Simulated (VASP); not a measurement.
Set up this calculation in VASP 6.6.1, as the native input.

| Property | Result |
| --- | --- |
| Task | single point |
| Functional | PBEsol |
| Potentials or basis | VASP PAW PBE potentials, release 64 (Zr_sv, Au) |
| Cutoff | 520 eV |
| k mesh | 3 × 3 × 3 |
| Occupations | gaussian, width 0.05 eV |
| Spin | no spin polarisation |
| Dipole correction | no |
| Further INCAR settings | ALGO = Normal; EDIFF = 1e-06; NBANDS = 57 |

The structure of Zr3Au lies in POSCAR:

```
Zr3Au
1.0
    5.4474316936      0.0000000000      0.0000000000
    0.0000000000      5.4474316936      0.0000000000
    0.0000000000      0.0000000000      5.4474316936
Zr Au
6 2
Direct
    0.2500000000      0.0000000000      0.5000000000
    0.5000000000      0.7500000000      0.0000000000
    0.7500000000      0.0000000000      0.5000000000
    0.5000000000      0.2500000000      0.0000000000
    0.0000000000      0.5000000000      0.7500000000
    0.0000000000      0.5000000000      0.2500000000
    0.0000000000      0.0000000000      0.0000000000
    0.5000000000      0.5000000000      0.5000000000
```

The input as run:

INCAR

```
SYSTEM = Zr3Au
  ALGO = Normal
  EDIFF = 1E-6
  ENCUT = 520
  GGA = PS
  ISIF = 2
  ISMEAR = 0
  LASPH = .True.
  LCHARG = .False.
  LREAL = .False.
  LWAVE = .False.
  NBANDS = 57
  NELM = 60
  PREC = Accurate
  SIGMA = 0.05
```

KPOINTS

```
k-points
0
Gamma
  3 3 3
  0 0 0
```

Potentials or basis: VASP PAW PBE potentials, release 64 (Zr_sv, Au).

Command:

```sh
$ cat potpaw_PBE.64/Zr_sv/POTCAR potpaw_PBE.64/Au/POTCAR > POTCAR
$ mpirun -np 1 vasp_std > vasp.out
```

Results of the run:

* Pressure: 0.0 GPa
* Band gap on the k mesh: zero (band 47 reaches 9.86 eV, above the bottom of band 48 at 9.02 eV)

Caveat: the k points lie up to 0.38 Å⁻¹ apart; the PAW data sets were made with another functional, which shifts forces and pressure a little; spin-orbit coupling is left out, which moves the levels of the heavy elements.

Run time: 42 s on 1 thread of Intel(R) Xeon(R) Platinum 8259CL CPU @ 2.50GHz (Skylake/Cascade Lake), with other jobs on the host, peak memory 0.25 GiB.
